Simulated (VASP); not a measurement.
# MnRh (Pm-3m) in VASP: a series of runs

Runs on MnRh. Level: PBEsol. Tasks: single point.

All numbers are computed with VASP 6.6.1; they aren't measurements. Logs are shortened: lines on timing, memory, paths and dates and some standing lists are left out, and cuts for length are marked.

## Step 1: The cell of the first run

It takes space group Pm-3m (No. 221, cubic). The conventional cell has a = 2.857 Å, b = 2.857 Å, c = 2.857 Å, α = 90.00°, β = 90.00°, γ = 90.00°. Within 3.3 Å of Mn (site symmetry m-3m) lie 8 Rh at 2.47 Å and 6 Mn at 2.86 Å. Within 3.3 Å of Rh (site symmetry m-3m) lie 8 Mn at 2.47 Å and 6 Rh at 2.86 Å.

## Step 2: Single point, PBEsol, collinear spin, ferromagnetic start (11.66 Å³/atom)

File INCAR:

```
PREC = Accurate ; ENCUT = 520
EDIFF = 1E-6 ; ISMEAR = 0
SIGMA = 0.15 ; LREAL = F
LASPH = T ; NELM = 150
ALGO = Normal ; ISIF = 2
LWAVE = F ; LCHARG = F
ISPIN = 2 ; MAGMOM = 2.1 0.6
LORBIT = 11 ; NUPDOWN = 2.7
LMAXMIX = 4 ; GGA = PS
NBANDS = 25
```

File KPOINTS:

```
Automatic mesh
0
Gamma
  16 16 16
```

File POSCAR:

```
MnRh
1.0
    2.8574035476      0.0000000000      0.0000000000
    0.0000000000      2.8574035476      0.0000000000
    0.0000000000      0.0000000000      2.8574035476
Mn Rh
1 1
Direct
    0.0000000000      0.0000000000      0.0000000000
    0.5000000000      0.5000000000      0.5000000000
```

Potentials or basis: VASP PAW PBE potentials, release 64 (Mn_pv, Rh_pv).

On the command line:

```
$ cat potpaw_PBE.64/Mn_pv/POTCAR potpaw_PBE.64/Rh_pv/POTCAR > POTCAR
$ mpirun -np 1 vasp_std > vasp.out
```

OUTCAR:

```text
PREC = Accurate
   ENCUT = 520
   EDIFF = 1E-6
   ISMEAR = 0
   LREAL = F
   LASPH = T
   NELM = 150
   ISIF = 2
   ISPIN = 2
   LORBIT = 11
   NUPDOWN = 2.7
   GGA = PS

 ion  position               nearest neighbor table
   1  0.000  0.000  0.000-   2 2.47   2 2.47   2 2.47   2 2.47   2 2.47   2 2.47   2 2.47   2 2.47

   2  0.500  0.500  0.500-   1 2.47   1 2.47   1 2.47   1 2.47   1 2.47   1 2.47   1 2.47   1 2.47

  LATTYP: Found a simple cubic cell.
 ALAT       =     2.8574035476

  Lattice vectors:

 A1 = (   2.8574035476,   0.0000000000,   0.0000000000)
 A2 = (   0.0000000000,   2.8574035476,   0.0000000000)
 A3 = (   0.0000000000,   0.0000000000,   2.8574035476)

Analysis of symmetry for initial positions (statically):
=====================================================================
 Subroutine PRICEL returns:
 Original cell was already a primitive cell.

 Routine SETGRP: Setting up the symmetry group for a
 simple cubic supercell.

 Subroutine GETGRP returns: Found 48 space group operations
 (whereof 48 operations were pure point group operations)
 out of a pool of 48 trial point group operations.

The static configuration has the point symmetry O_h .

Analysis of symmetry for dynamics (positions and initial velocities):
=====================================================================
 Subroutine PRICEL returns:
 Original cell was already a primitive cell.

 Routine SETGRP: Setting up the symmetry group for a
 simple cubic supercell.

 Subroutine GETGRP returns: Found 48 space group operations
 (whereof 48 operations were pure point group operations)
 out of a pool of 48 trial point group operations.

The dynamic configuration has the point symmetry O_h .

Analysis of structural, dynamic, and magnetic symmetry:
=====================================================================
 Subroutine PRICEL returns:
 Original cell was already a primitive cell.

 Routine SETGRP: Setting up the symmetry group for a
 simple cubic supercell.

 Subroutine GETGRP returns: Found 48 space group operations
 (whereof 48 operations were pure point group operations)
 out of a pool of 48 trial point group operations.

The overall configuration has the point symmetry O_h .

 Subroutine INISYM returns: Found 48 space group operations
 (whereof 48 operations are pure point group operations),
 and found     1 'primitive' translations

----------------------------------------------------------------------------------------

                                     Primitive cell

  volume of cell :      23.3300

  direct lattice vectors                    reciprocal lattice vectors
     2.857403548  0.000000000  0.000000000     0.349968068  0.000000000  0.000000000
     0.000000000  2.857403548  0.000000000     0.000000000  0.349968068  0.000000000
     0.000000000  0.000000000  2.857403548     0.000000000  0.000000000  0.349968068

  length of vectors
     2.857403548  2.857403548  2.857403548     0.349968068  0.349968068  0.349968068

  position of ions in fractional coordinates (direct lattice)
     0.000000000  0.000000000  0.000000000
     0.500000000  0.500000000  0.500000000

  ion indices of the primitive-cell ions
   primitive index   ion index
                 1           1
                 2           2

----------------------------------------------------------------------------------------

 KPOINTS: Automatic mesh

Automatic generation of k-mesh.
 Grid dimensions read from file:
 generate k-points for:   16   16   16

 Generating k-lattice:

  Cartesian coordinates                     Fractional coordinates (reciprocal lattice)
     0.021873004  0.000000000  0.000000000     0.062500000  0.000000000  0.000000000
     0.000000000  0.021873004  0.000000000     0.000000000  0.062500000  0.000000000
     0.000000000  0.000000000  0.021873004     0.000000000  0.000000000  0.062500000

  Length of vectors
     0.021873004  0.021873004  0.021873004

  Shift w.r.t. Gamma in fractional coordinates (k-lattice)
     0.000000000  0.000000000  0.000000000

 Subroutine IBZKPT returns following result:
 ===========================================

 Found    165 irreducible k-points:

 Following reciprocal coordinates:
            Coordinates               Weight
  0.000000  0.000000  0.000000      1.000000
  0.062500  0.000000  0.000000      6.000000
  0.125000  0.000000  0.000000      6.000000
  0.187500  0.000000  0.000000      6.000000
  0.250000  0.000000  0.000000      6.000000
  0.312500  0.000000  0.000000      6.000000
[... 16 lines left out ...]
  0.437500  0.125000  0.000000     24.000000
  0.500000  0.125000  0.000000     12.000000
 [... further k-points ...]
   k-points           NKPTS =    165   k-points in BZ     NKDIM =    165   number of bands    NBANDS=     25
   number of dos      NEDOS =    301   number of ions     NIONS =      2
   total plane-waves  NPLWV =  13824
   dimension x,y,z NGX =    24 NGY =   24 NGZ =   24
   dimension x,y,z NGXF=    48 NGYF=   48 NGZF=   48
   ions per type =               1   1
   NGX,Y,Z   is equivalent  to a cutoff of  13.96, 13.96, 13.96 a.u.
   NGXF,Y,Z  is equivalent  to a cutoff of  27.93, 27.93, 27.93 a.u.
 SYSTEM =  unknown system
   PREC   = accura    normal or accurate (medium, high low for compatibility)
   ISTART =      0    job   : 0-new  1-cont  2-samecut
   ICHARG =      2    charge: 1-file 2-atom 10-const
   ISPIN  =      2    spin polarized calculation?
   LNONCOLLINEAR =      F non collinear calculations
   LSORBIT =      F    spin-orbit coupling
   LASPH  =      T    aspherical Exc in radial PAW
   ENCUT  =  520.0 eV  38.22 Ry    6.18 a.u.   5.31  5.31  5.31*2*pi/ulx,y,z
   NELM   =    150;   NELMIN=  2; NELMDL= -5     # of ELM steps
   EDIFF  = 0.1E-05   stopping-criterion for ELM
   LREAL  =      F    real-space projection
   EDIFFG = 0.1E-04   stopping-criterion for IOM
   NSW    =      0    number of steps for IOM
   IBRION =     -1    ionic relax: 0-MD 1-quasi-New 2-CG
   NFREE  =      0    steps in history (QN), initial steepest desc. (CG)
   ISIF   =      2    stress and relaxation
   ISYM   =      2    0-nonsym 1-usesym 2-fastsym
   POTIM  = 0.5000    time-step for ionic-motion
   TEBEG  =    0.0;   TEEND  =   0.0 temperature during run
   PSTRESS=    0.0 pullay stress
   NELECT =      28.0000    total number of electrons
   NUPDOWN=       2.7000    fix difference up-down
   EMIN   =  10.00;   EMAX   =-10.00  energy-range for DOS
   EFERMI =   0.00;   METHOD = LEGACY
   ISMEAR =     0;   SIGMA  =   0.15  broadening in eV -4-tet -1-fermi 0-gaus
   EFERMI_NEDOS =   21; number of points for ismear=-14 and -15
   IALGO  =     38    algorithm
   IMIX   =      4    mixing-type and parameters
     AMIX     =   0.40;   BMIX     =  1.00
     AMIX_MAG =   1.60;   BMIX_MAG =  1.00
  volume/ion in A,a.u.               =      11.66        78.72
  Fermi-wavevector in a.u.,A,eV,Ry     =   1.739760  3.287669 41.181621  3.026764
  Thomas-Fermi vector in A             =   2.812539
   LORBIT       =     11    0 simple, 1 ext, 2 COOP (PROOUT), +10 PAW based schemes
   GGA     = PS    functional components
   LHFCALC =     F    Hartree Fock is set to
   AEXX    =    0.0000 exact exchange contribution
   IVDW    =     0    specifies the selected vdW correction
   LEPSILON=     F    determine dielectric tensor
   LRPA    =     F    only Hartree local field effects (RPA)
 spin polarized calculation
 Gauss-broadening in eV      SIGMA  =   0.15
  energy-cutoff  :      520.00
  volume of cell :       23.33
 maximum number of plane-waves:       647
 NGX is ok and might be reduce to    24
   NGX = 11   NGY = 11   NGZ = 11

 number of electron      28.0000003 magnetization       2.7000002

 Free energy of the ion-electron system (eV)
  ---------------------------------------------------
  ext. energy  EPLUGINS =         0.00000000
  ---------------------------------------------------
  free energy    TOTEN  =       -17.43895522 eV

  energy without entropy =      -17.39475007  energy(sigma->0) =      -17.41685264

 E-fermi :  12.6938     XC(G=0): -14.4757

 val. band max:       12.6928731158   @ k =   0.2500   0.1250   0.0000
 cond. band min:      12.2080786810   @ k =   0.4375   0.1250   0.0625
 fundamental gap:     -0.4847944347
 Fermi energy:        12.2050789392

 spin component 1

 k-point     1 :       0.0000    0.0000    0.0000
  band No.  band energies     occupation
      1     -36.7167      1.00000
      2     -36.7167      1.00000
      3     -36.7167      1.00000
      4     -34.5477      1.00000
      5     -34.5477      1.00000
      6     -34.5477      1.00000
[... 17 lines left out ...]
     24      32.7576      0.00000
     25      32.7576      0.00000

 k-point     2 :       0.0625    0.0000    0.0000
  band No.  band energies     occupation
      1     -36.7190      1.00000
      2     -36.7149      1.00000
      3     -36.7149      1.00000
      4     -34.5580      1.00000
      5     -34.5488      1.00000
      6     -34.5488      1.00000
[... 17 lines left out ...]
     24      32.8653      0.00000
     25      32.8839      0.00000

 k-point     3 :       0.1250    0.0000    0.0000
  band No.  band energies     occupation
      1     -36.7258      1.00000
      2     -36.7097      1.00000
      3     -36.7097      1.00000
      4     -34.5874      1.00000
      5     -34.5519      1.00000
      6     -34.5519      1.00000
[... 552 lines left out ...]
 k-point    23 :       0.4375    0.1250    0.0000
  band No.  band energies     occupation
      1     -36.7845      1.00000
      2     -36.6970      1.00000
      3     -36.6688      1.00000
      4     -34.7902      1.00000
      5     -34.5947      1.00000
      6     -34.5734      1.00000
[... 17 lines left out ...]
     24      32.3740      0.00000
     25      32.6419      0.00000

 k-point    24 :       0.5000    0.1250    0.0000
  band No.  band energies     occupation
      1     -36.7866      1.00000
      2     -36.6967      1.00000
      3     -36.6672      1.00000
      4     -34.7989      1.00000
      5     -34.5955      1.00000
      6     -34.5742      1.00000
[... 17 lines left out ...]
     24      32.2479      0.00000
     25      32.4175      0.00000

 [... further k-points ...]

 spin component 2

 k-point     1 :       0.0000    0.0000    0.0000
  band No.  band energies     occupation
      1     -34.5681      1.00000
      2     -34.5681      1.00000
      3     -34.5681      1.00000
      4     -33.9049      1.00000
      5     -33.9049      1.00000
      6     -33.9049      1.00000
[... 17 lines left out ...]
     24      32.8666      0.00000
     25      32.8666      0.00000

 k-point     2 :       0.0625    0.0000    0.0000
  band No.  band energies     occupation
      1     -34.5693      1.00000
      2     -34.5618      1.00000
      3     -34.5618      1.00000
      4     -33.9170      1.00000
      5     -33.9105      1.00000
      6     -33.9105      1.00000
[... 17 lines left out ...]
     24      32.9791      0.00000
     25      33.0317      0.00000

 k-point     3 :       0.1250    0.0000    0.0000
  band No.  band energies     occupation
      1     -34.5722      1.00000
      2     -34.5432      1.00000
      3     -34.5432      1.00000
      4     -33.9519      1.00000
      5     -33.9270      1.00000
      6     -33.9270      1.00000
[... 552 lines left out ...]
 k-point    23 :       0.4375    0.1250    0.0000
  band No.  band energies     occupation
      1     -34.6235      1.00000
      2     -34.4636      1.00000
      3     -34.3262      1.00000
      4     -34.1576      1.00000
      5     -34.1238      1.00000
      6     -34.0541      1.00000
[... 17 lines left out ...]
     24      32.7719      0.00000
     25      33.0655      0.00000

 k-point    24 :       0.5000    0.1250    0.0000
  band No.  band energies     occupation
      1     -34.6156      1.00000
      2     -34.4813      1.00000
      3     -34.3076      1.00000
      4     -34.1416      1.00000
      5     -34.1219      1.00000
      6     -34.0919      1.00000
[... 17 lines left out ...]
     24      32.6046      0.00000
     25      32.7802      0.00000

 [... further k-points ...]
[... 5 lines left out ...]
  --------------------------------------------------------------------------------------
  -------------------------------------------------------------------------------------
  Total        4.0983278      4.0983278      4.0983278     -0.0000000     -0.0000000      0.0000000
  in kB      281.4508313    281.4508313    281.4508313     -0.0000000     -0.0000000      0.0000000
  external PRESSURE =     281.4508313 kB  Pullay stress =       0.0000000 kB

 VOLUME and BASIS-vectors are now :
 -----------------------------------------------------------------------------
  energy-cutoff  :      520.00
  volume of cell :       23.33
      direct lattice vectors                 reciprocal lattice vectors
     2.857403548  0.000000000  0.000000000     0.349968068  0.000000000  0.000000000
     0.000000000  2.857403548  0.000000000     0.000000000  0.349968068  0.000000000
     0.000000000  0.000000000  2.857403548     0.000000000  0.000000000  0.349968068

 POSITION                                       TOTAL-FORCE (eV/Angst)
 -----------------------------------------------------------------------------------
      0.00000      0.00000      0.00000         0.000000      0.000000      0.000000
      1.42870      1.42870      1.42870         0.000000      0.000000      0.000000
 -----------------------------------------------------------------------------------
    total drift:                                0.000000      0.000000     -0.000000

  FREE ENERGIE OF THE ION-ELECTRON SYSTEM (eV)
  ---------------------------------------------------
  free  energy   TOTEN  =       -17.4389552163 eV

  energy  without entropy=      -17.3947500718  energy(sigma->0) =      -17.41685264

 total charge

# of ion       s       p       d       tot
------------------------------------------
    1        0.403   6.380   5.141  11.924
    2        0.466   6.382   7.212  14.060
--------------------------------------------------
tot          0.869  12.761  12.353  25.984

 magnetization (x)

# of ion       s       p       d       tot
------------------------------------------
    1        0.005   0.005   2.361   2.371
    2       -0.015  -0.017   0.314   0.282
--------------------------------------------------
tot         -0.010  -0.012   2.675   2.653
```

Run time: 98 s. Hardware: 1 thread of AMD EPYC 9R45 (Zen 5), shared host; peak memory 0.23 GiB.

What came out:

```yaml
Free_energy: -17.4390 eV
Pressure: 28.1 GPa
Net_moment: 2.70 μB per cell
Site_moments: Mn +2.37; Rh +0.28 μB
Valence_electrons_inside_the_program's_atomic_spheres: Mn 11.92; Rh 14.06
```

Caveat: the cell stands under pressure; the PAW data sets were made with another functional, which shifts forces and pressure a little; the total moment is fixed, so each spin has its own Fermi level.

## Step 3: Single point, PBEsol, collinear spin, ferromagnetic start (11.66 Å³/atom)

File INCAR:

```
SYSTEM = MnRh
PREC = Accurate
ENCUT = 520
EDIFF = 1E-7
ISMEAR = 0
SIGMA = 0.15
LREAL = .False.
LASPH = .True.
NELM = 150
ALGO = Fast
ISIF = 2
LWAVE = .False.
LCHARG = .True.
ISPIN = 2
MAGMOM = 0.35 0.1
LORBIT = 11
NUPDOWN = 0.45
LMAXMIX = 4
GGA = PS
LELF = .True.
LVHAR = .True.
NBANDS = 25
```

File KPOINTS:

```
Automatic mesh
0
Gamma
  16 16 16
  0 0 0
```

POSCAR is that of step 2.

Potentials or basis: VASP PAW PBE potentials, release 64 (Mn_pv, Rh_pv).

On the command line:

```
$ cat potpaw_PBE.64/Mn_pv/POTCAR potpaw_PBE.64/Rh_pv/POTCAR > POTCAR
$ mpirun -np 1 vasp_std > vasp.out
```

Wall time 2.3 min (1 thread of AMD EPYC 9R45 (Zen 5), shared host); peak memory 0.23 GiB.

Results (log left out):

* Free energy: -17.0446 eV
* Pressure: 16.8 GPa
* Net moment: 0.45 μB per cell
* Site moments: Mn +0.42; Rh +0.03 μB
* Valence electrons inside the program's atomic spheres: Mn 11.94; Rh 14.02

Caveat: the cell stands under pressure; the PAW data sets were made with another functional, which shifts forces and pressure a little; the total moment is fixed, so each spin has its own Fermi level.

(Part 1 of 2 ends here.)
